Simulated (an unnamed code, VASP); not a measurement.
# Zr5Ti3B16 (Zr0.61Ti0.39B2, hexagonal AlB2 type solid solution): VASP beside the unnamed code, part 3 of 3

Aim: how closely do two programs agree when they are given the same cell, functional and k mesh? The cell is invented: As first built, before any earlier steps moved the atoms or strained the cell (in the runner's words): 2x2x2 conventional cells of the ZrB2 type (24 atoms: 16 B, 3 Ti, 5 Zr); Zr/Ti share their sites, the best of 600 random draws by like-pair counts in two shells; start lattice by linear mixing of the end members' cells; atoms moved at random by 0.02 A. It may not be a known or stable phase. The cell is taken from a series of runs on this material, whose earlier steps may have relaxed, scaled, displaced or heated it; both programs get it as it stands.

VASP 6.6.1 and the unnamed code.

So far: Set-up; VASP: relaxation of cell and atoms, PBEsol.

**3. The unnamed code: relaxation of cell and atoms, PBEsol**

Level of this step: the unnamed code beside VASP: Kohn-Sham DFT, plane waves, PBEsol (unnamed code).

The unnamed code runs on its default PAW (the set named soft_2) files.

The same cell, functional, mesh and smearing now go to the unnamed code, which takes its cutoff from its data sets.

File input.yaml:

```yaml
crystal:
  lattice:
    - [6.23018, 0.0, 0.0]
    - [-3.11509, 5.39549, 0.0]
    - [0.0, 0.0, 6.82841]
  atoms:
    - { symbol: B, position: [0.16927, 0.33425, 0.24776] }
    - { symbol: B, position: [0.3384, 0.16898, 0.24753] }
    - { symbol: B, position: [0.16139, 0.331, 0.75317] }
    - { symbol: B, position: [0.34034, 0.17266, 0.74773] }
    - { symbol: B, position: [0.16807, 0.83846, 0.25064] }
    - { symbol: B, position: [0.33334, 0.66177, 0.24892] }
    - { symbol: B, position: [0.16596, 0.83202, 0.74879] }
    - { symbol: B, position: [0.33112, 0.67271, 0.75044] }
    - { symbol: B, position: [0.664, 0.33734, 0.25021] }
    - { symbol: B, position: [0.83532, 0.16598, 0.24774] }
    - { symbol: B, position: [0.66493, 0.33465, 0.75231] }
    - { symbol: B, position: [0.83618, 0.16912, 0.75357] }
    - { symbol: B, position: [0.66955, 0.83713, 0.25331] }
    - { symbol: B, position: [0.83426, 0.66648, 0.24881] }
    - { symbol: B, position: [0.66007, 0.82768, 0.75394] }
    - { symbol: B, position: [0.83245, 0.66476, 0.75473] }
    - { symbol: Ti, position: [0.00342, 0.50037, 0.00307] }
    - { symbol: Ti, position: [0.00027, 0.5015, 0.50547] }
    - { symbol: Ti, position: [0.50314, 0.99917, 0.50218] }
    - { symbol: Zr, position: [0.00384, 0.99977, 0.99894] }
    - { symbol: Zr, position: [0.00578, 0.99913, 0.49632] }
    - { symbol: Zr, position: [0.50506, 0.00876, 0.00208] }
    - { symbol: Zr, position: [0.4995, 0.49231, 0.99867] }
    - { symbol: Zr, position: [0.50367, 0.49891, 0.50419] }
kpoints:
  mp_grid: { grid: [4, 4, 4] }
hamiltonian:
  xc: pbesol
scf:
  occupations: { method: methfessel_paxton, width: 0.15 }
output:
  forces: true
  stress: true
relax:
  f_tol: 0.02
  max_steps: 45
  cell: { stress_tol: 0.1 }
```

Launch:

```console
dft run input.yaml --threads 8 --pin off --max-ram 15360MiB --backend cpu --events-out ev --progress --plain --runs-dir out
```

Numbers of over 12 decimals in the logs are rounded to 6 here.

What it wrote:

```text
The last accepted step is kept in <dir> (removed where the run ends without a failure and the disk answers)
Engine: dft, x86_64-unknown-linux-gnu
Pseudopotentials: kind: paw
Pseudopotential: B, paw, valence charge 3, recommended cutoff 420 eV (normal), B.paw
Pseudopotential: Ti, paw, valence charge 12, recommended cutoff 420 eV (normal), Ti.paw
Pseudopotential: Zr, paw, valence charge 12, recommended cutoff 420 eV (normal), Zr.paw
Functional definition: PBEsol
  exchange = pbesol_x
  correlation = pbesol_c
Crystal: 24 atoms, lattice volume = 229.536 Å³
Basis set: ecut = 420 eV, 4463 PW (Γ), exchange–correlation on 90×90×96 points (8 copies of the dense FFT grid, shifted against one another)
Bands: 96, of which v1, the nominal top of the filled ones, is band 72 counted from 1 (71 counted from 0)
Symmetry: 1 space group operations
Space group: P1 (ITA 1), of the structure as read, at distance tolerance 6.1e-5 Å
k-points: 36 of 64 (time reversal used)
Non-local potential: B, projectors of the file, l = 0: 2, l = 1: 2, l = 2: 1
Non-local potential: Ti, projectors of the file, l = 0: 3, l = 1: 2, l = 2: 3, l = 3: 1
Non-local potential: Zr, projectors of the file, l = 0: 3, l = 1: 2, l = 2: 2, l = 3: 2
PAW form: soft (Blöchl's): semilocal exchange-correlation on the pseudo side does not see the compensation charge
PAW frozen core: B, regenerated for the run's functional, and the local potential with it (the file was generated under x = pbe(κ = 0.804, μ = 0.219515), c = pbe(β = 0.066725))
PAW frozen core: Ti, regenerated for the run's functional, and the local potential with it (the file was generated under x = pbe(κ = 0.804, μ = 0.219515), c = pbe(β = 0.066725))
PAW frozen core: Zr, regenerated for the run's functional, and the local potential with it (the file was generated under x = pbe(κ = 0.804, μ = 0.219515), c = pbe(β = 0.066725))
PAW one-centre angular grid: B, 110 points (default); XC on 64 Gauss nodes
PAW one-centre angular grid: Ti, 590 points (default); XC on 64 Gauss nodes
PAW one-centre angular grid: Zr, 590 points (default); XC on 64 Gauss nodes
Initial density: superposition of atomic densities (neutral atoms: chi_scale 0, normalization atom), corrected by the library's trained network
Initial wavefunctions: pseudopotential atomic-orbital guess
Functional: x = pbesol(κ = 0.804, μ = 0.123457), c = pbesol(β = 0.046)
SCF iter   1: F=—  HF=-30532.659212 eV  |F-HF|=—  |Δ(HF+E_count)|=         —  Δρ=8.77e-3  dr2=4.07e-1  ethr=1.77e-3  ⟨swp⟩=5.0  Hψ=13861  notcnv=0
preconditioner: auto → Kerker (q_TF=auto, 2.524 Å⁻¹)  [metal: Δε(μ)=0.059 eV  Ē_g=7.810 eV  σ=0.150 eV  W_gap=0.31  n_scr=70 (ndim 8)  ℏωp=21.9 eV  f_vac=0.000  D(μ)=2.43/eV (n_scr^D=8)]
SCF iter   2: F=—  HF=-30532.610575 eV  |F-HF|=—  |Δ(HF+E_count)|=   4.86e-2  S|Δr|=    0.00e0  Δρ=4.75e-3  dr2=1.39e-1  ethr=2.82e-4  ⟨swp⟩=1.1  Hψ=4005  notcnv=0  defer=6
SCF iter   3: F=—  HF=-30532.587401 eV  |F-HF|=—  |Δ(HF+E_count)|=   2.32e-2  S|Δr|=    0.00e0  Δρ=4.96e-4  dr2=1.46e-3  ethr=9.63e-5  ⟨swp⟩=2.0  Hψ=3768  notcnv=0  defer=6
SCF iter   4: F=—  HF=-30532.587120 eV  |F-HF|=—  |Δ(HF+E_count)|=   2.81e-4  S|Δr|=    0.00e0  Δρ=1.08e-4  dr2=4.20e-5  ethr=1.01e-6  ⟨swp⟩=2.0  Hψ=4104  notcnv=0  defer=6
SCF iter   5: F=—  HF=-30532.587069 eV  |F-HF|=—  |Δ(HF+E_count)|=   5.10e-5  S|Δr|=    0.00e0  Δρ=2.45e-5  dr2=3.08e-6  ethr=2.92e-8  ⟨swp⟩=2.1  Hψ=4892  notcnv=0  defer=457
SCF iter   6: F=—  HF=-30532.587068 eV  |F-HF|=—  |Δ(HF+E_count)|=   8.01e-7  S|Δr|=    0.00e0  Δρ=7.13e-6  dr2=1.68e-7  ethr=2.14e-9  ⟨swp⟩=2.0  Hψ=5171  notcnv=0  defer=457
SCF iter   7: F=-30532.587068 eV  HF=-30532.587068 eV  |F-HF|=3.15e-9  |Δ(HF+E_count)|=   2.96e-8  S|Δr|=    0.00e0  Δρ=1.36e-6  dr2=4.81e-9  ethr=6.94e-11  ⟨swp⟩=3.9  Hψ=8923  notcnv=0
SCF 1 converged in 7 iterations: F = -30532.587068 eV  dr2 = 4.81e-9
  greatest PAW one-centre occupation: 0.999 electrons in one spin orbital (limit 2), on the Ti atom at site 17 (counted from 0), in its partial waves of l = 0
relax step   1: F+E_penalty+E_count = -30532.58706770 eV  Δ(F+E_penalty+E_count) = +0.000e0 eV  max|allowed force component| = 1.477e0 eV/Å  Δτ_max = 0.0000 Å  P = -1.122 GPa  Ω = 229.536 Å³  (7 SCF iters, dr2 threshold 1.00e-7 eV, accepted)
[...]
relax step   2: F+E_penalty+E_count = -30532.71693025 eV  Δ(F+E_penalty+E_count) = -1.299e-1 eV  max|allowed force component| = 2.499e0 eV/Å  Δτ_max = 0.1380 Å  P = +0.842 GPa  Ω = 227.369 Å³  energy of the carried Pulay correction = +2.624e-3 eV  (6 SCF iters, dr2 threshold 2.40e-6 eV, accepted)
[...]
relax step   3: F+E_penalty+E_count = -30533.09696730 eV  Δ(F+E_penalty+E_count) = -3.800e-1 eV  max|allowed force component| = 1.768e-2 eV/Å  Δτ_max = 0.0896 Å  P = +0.300 GPa  Ω = 227.388 Å³  energy of the carried Pulay correction = +2.600e-3 eV  (5 SCF iters, dr2 threshold 2.40e-6 eV, accepted)
[...]
relax step   4: F+E_penalty+E_count = -30533.09723509 eV  Δ(F+E_penalty+E_count) = -2.678e-4 eV  max|allowed force component| = 1.259e-3 eV/Å  Δτ_max = 0.0011 Å  P = +0.023 GPa  Ω = 227.624 Å³  energy of the carried Pulay correction = +2.313e-3 eV  (4 SCF iters, dr2 threshold 1.07e-6 eV, accepted)
[...]
relax step   5: F+E_penalty+E_count = -30533.09725798 eV  Δ(F+E_penalty+E_count) = -2.289e-5 eV  max|allowed force component| = 4.699e-4 eV/Å  Δτ_max = 0.0001 Å  P = +0.004 GPa  Ω = 227.644 Å³  energy of the carried Pulay correction = +2.289e-3 eV  (3 SCF iters, dr2 threshold 3.94e-8 eV, accepted)
[...]
relax step   6: F+E_penalty+E_count = -30533.09518179 eV  Δ(F+E_penalty+E_count) = +2.076e-3 eV  max|allowed force component| = 4.720e-4 eV/Å  Δτ_max = 0.0000 Å  P = -0.006 GPa  Ω = 227.644 Å³  stress off target by 1.05e-2 GPa  SCF on the basis re-selected at this cell (its energy is not comparable with the rows above)  (3 SCF iters)
basis re-selected at this cell: Δ(F+E_penalty+E_count) = +2.076e-3 eV, ΔP = -0.010 GPa vs the last step (what re-selecting the basis moved, of the pressure what is left beyond the Pulay correction that the steps carried, after the strain that the cell walked since its last selection, with what the two solves' SCF thresholds leave and, on support functions, any second-order correction that the steps lacked; it is no m [...]
SCF converged after 3 iterations
Stability not checked: this state was not tested for a lower state beside it, because cold or Methfessel-Paxton smearing, or corrected tetrahedra, fill the levels in a way that the test cannot read (fill_not_monotonic; see scf.lower_state_search)
Free energy (F): -30533.095182 eV
Harris-Foulkes:  -30533.095182 eV  (|F-HF|=4.95e-10)
Internal energy: -30533.094133 eV  (E = F + TS)
E sigma→0 (E₀):  -30533.094920 eV
Entropy (-TS):   -0.001049 eV (-0.044 meV/atom)
Fermi energy:    15.625993 eV
--- Per-component energies (eV) ---
  E_band       = -377.307033
  E_kinetic    = 3311.730522
  E_local      = -5142.736800  (includes V_loc(G=0)·N_el)
  E_nonlocal   = 602.691695
  E_hartree    = 1887.348934
  E_xc         = -1633.257295
  E_vxc        = -1964.407280  (∫ρ·V_xc dr)
  E_paw        = -18773.462500  (= ΣΔE_a)
  E_vpaw       = -959.283487  (= ΣTr[D̂ρ^β])
  E_aug_tail   = 0.000381  (compensation charges beyond the density's cutoff)
  E_ewald      = -10786.891199
  E_core_change = 1.482130  (= ΣΔE_core)
  E_smearing   = -0.001049  (= −TS)
  E_closure    = -0.000000  (closes the sum)
  Σ components = -30533.095182   (vs F -30533.095182, Δ=0.00e0)
--- Forces (eV/Å), atoms counted from 1 ---
  atom   1  B      0.00015185    -0.00000501    -0.00019327
  atom   2  B     -0.00027361    -0.00010592     0.00012369
  atom   3  B      0.00014570     0.00003481    -0.00018464
  atom   4  B     -0.00032854    -0.00025131    -0.00001727
  atom   5  B      0.00010881    -0.00003820     0.00011380
  atom   6  B     -0.00029142    -0.00012987    -0.00003627
  atom   7  B      0.00014229     0.00018736     0.00021400
  atom   8  B     -0.00034254    -0.00017681    -0.00010345
  atom   9  B      0.00017380    -0.00000010     0.00014656
  atom  10  B     -0.00010435     0.00003409    -0.00003069
  atom  11  B      0.00034405     0.00020403    -0.00047200
  atom  12  B     -0.00008512    -0.00020778     0.00034535
  atom  13  B      0.00009271     0.00014209     0.00022281
  atom  14  B      0.00005763    -0.00009616     0.00001677
  atom  15  B      0.00017367     0.00041308    -0.00015888
  atom  16  B      0.00011250    -0.00019636    -0.00012919
  atom  17  Ti    -0.00007183    -0.00002087    -0.00000884
  atom  18  Ti     0.00004736    -0.00005062     0.00004508
  atom  19  Ti     0.00015424     0.00000907    -0.00001169
  atom  20  Zr    -0.00012853     0.00002043    -0.00011746
  atom  21  Zr    -0.00010186     0.00007347     0.00014333
  atom  22  Zr     0.00021043    -0.00013357    -0.00016945
  atom  23  Zr    -0.00006662     0.00019350     0.00013752
  atom  24  Zr    -0.00012135     0.00010045     0.00012353
  max |Σ_I F_I| component: 7.50e-7 eV/Å
--- Stress (GPa, compression-positive) ---
       -0.008616       0.002005      -0.000450
        0.002005      -0.008268      -0.000248
       -0.000450      -0.000248      -0.002436
  P = ⅓ Tr σ = -0.0064 GPa (-0.064 kbar)
--- Relaxed structure (5 steps of the walk, 5 accepted, 1 SCFs on fresh bases) ---
  F+E_penalty+E_count = -30533.09518179 eV   max|allowed force component| = 4.720e-4 eV/Å   (the final SCF, on the basis selected at the relaxed cell)
  cell:  # Å, volume = 227.6443 Å³
    - [6.215651, 0.00133017, 5.597379098736699e-6]
    - [-3.106674, 5.383596, -7.803841585501035e-7]
    - [6.13484673181267e-6, 2.554321611886449e-6, 6.802118]
  atoms:
    - { symbol: B, position: [0.164623, 0.337220, 0.252742] }
    - { symbol: B, position: [0.336351, 0.165496, 0.255144] }
    - { symbol: B, position: [0.164623, 0.337219, 0.748972] }
    - { symbol: B, position: [0.336351, 0.165496, 0.746565] }
    - { symbol: B, position: [0.167814, 0.829780, 0.255310] }
    - { symbol: B, position: [0.330384, 0.667215, 0.255312] }
    - { symbol: B, position: [0.167813, 0.829778, 0.746396] }
    - { symbol: B, position: [0.330384, 0.667214, 0.746400] }
    - { symbol: B, position: [0.672063, 0.334030, 0.255310] }
    - { symbol: B, position: [0.834630, 0.171462, 0.255311] }
    - { symbol: B, position: [0.672060, 0.334028, 0.746404] }
    - { symbol: B, position: [0.834630, 0.171464, 0.746394] }
    - { symbol: B, position: [0.666095, 0.835746, 0.255142] }
    - { symbol: B, position: [0.837820, 0.664024, 0.252739] }
    - { symbol: B, position: [0.666093, 0.835744, 0.746567] }
    - { symbol: B, position: [0.837819, 0.664024, 0.748972] }
    - { symbol: Ti, position: [0.00122305, 0.500622, 0.000855414] }
    - { symbol: Ti, position: [0.00122181, 0.500622, 0.500855] }
    - { symbol: Ti, position: [0.501221, 1.000621, 0.500855] }
    - { symbol: Zr, position: [0.00122278, 1.000622, 1.000855] }
    - { symbol: Zr, position: [0.00122228, 1.000621, 0.500854] }
    - { symbol: Zr, position: [0.501221, 0.000621776, 0.00085574] }
    - { symbol: Zr, position: [0.501221, 0.500620, 1.000855] }
    - { symbol: Zr, position: [0.501223, 0.500620, 0.500855] }
```

Run time: 44 s. Hardware: 8 threads of Intel Xeon at 2.70GHz, shared host; peak memory 1.6 GiB.

Reading the cycles: dr2 is the Hartree energy of the density residual (eV), the measure of convergence; HF is the Harris–Foulkes estimate of the energy, which meets the free energy F at convergence.

**4. Comparison**

Known differences besides the potentials themselves: the cutoff is 420 eV in the unnamed code and 500 eV in VASP; the unnamed code makes its cores anew for this functional, VASP keeps those of its PBE data sets; the unnamed code adds a Pulay correction to the stress that steers its cell, VASP none. Total energies have different zeros and are not compared.

Compared:

```
                                         quantity  unnamed   VASP  difference
                                      volume (Å³)  227.64  227.97     -0.14 %
edge a after relaxation, in the typed setting (Å)   6.216   6.218     -0.04 %
edge c after relaxation, in the typed setting (Å)   6.802   6.806     -0.06 %
```

**5. What came out**

```
difference in volume (relaxation of cell and atoms, PBEsol) : -0.14 %
```

What this shows: The difference in volume is -0.14 % (relaxation of cell and atoms, PBEsol), within the 1.2 % picked in this series as the mark of a large difference, as far as the stopping tolerances let one tell. VASP runs on this material, other cells and data sets included, that failed, so that no pair exists: relaxation of cell and atoms, PBE (refused). 1 further pair of this series is not shown here. Such differences can come from data sets, numerical settings and the points named under the comparisons, not from the functional's error against experiment.

[Lines on the potential files, build, host, timing and source positions are cut from VASP's logs without a mark.]

[Logs are printed without paths, hosts, clocks, repeated set-up lines and the standing remarks that a program may print on its own settings, such as how far it seeks lower states.]

[Hosts, paths, dates, database ids (printed as entryN), source tags and the programs' standing remarks are cut or masked in the printed files.]

[VASP runs that did not converge can be left out without a line of their own.]
